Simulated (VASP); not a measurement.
## YZn2: single point with PBEsol

YZn2:

```
Y Zn
1.0
     0.00000    3.83691    3.83691
     3.83691    0.00000    3.83691
     3.83691    3.83691    0.00000
Y Zn
2 4
Direct
  0.00000 0.00000 0.00000
  0.25000 0.25000 0.25000
  0.12500 0.62500 0.62500
  0.62761 0.12239 0.62239
  0.62500 0.62500 0.12500
  0.62500 0.62500 0.62500
```

```
Program             : VASP 6.6.1
Task                : single point
Functional          : PBEsol
Potentials or basis : VASP PAW PBE potentials, release 64 (Y_sv, Zn)
Cutoff              : 520 eV
k mesh              : 5 × 5 × 5
Occupations         : methfessel-paxton, width 0.1 eV
Spin                : no spin polarisation
```

```
Pressure               : -2.2 GPa
Largest force          : 0.080 eV/Å
Band gap on the k mesh : zero (bands 35 and 36 overlap by 1.54 eV)
```

Forces in eV/Å, atoms in the order of the input:
```
Y   -0.020 -0.005  0.005
Y   -0.019 -0.005  0.005
Zn  -0.020  0.019  0.004
Zn   0.079 -0.009  0.009
Zn  -0.001  0.004 -0.004
Zn  -0.020 -0.004 -0.019
```

Levels at points of the mesh, in eV from the Fermi level:
| k point | band 31 | band 32 | band 33 | band 34 | band 35 | band 36 | band 37 | band 38 | band 39 | band 40 |
| --- | --- | --- | --- | --- | --- | --- | --- | --- | --- | --- |
| (0.00, 0.00, 0.00) | -1.54 | -1.54 | -1.40 | -1.40 | -1.40 | -1.13 | -1.12 | -1.12 | 2.97 | 3.42 |

Wall time 2.5 min on 1 thread of Intel(R) Xeon(R) Platinum 8488C (Sapphire Rapids), on a shared host, peak memory 0.35 GiB.

Caveat: the PAW data sets were made with another functional, which shifts forces and pressure a little.
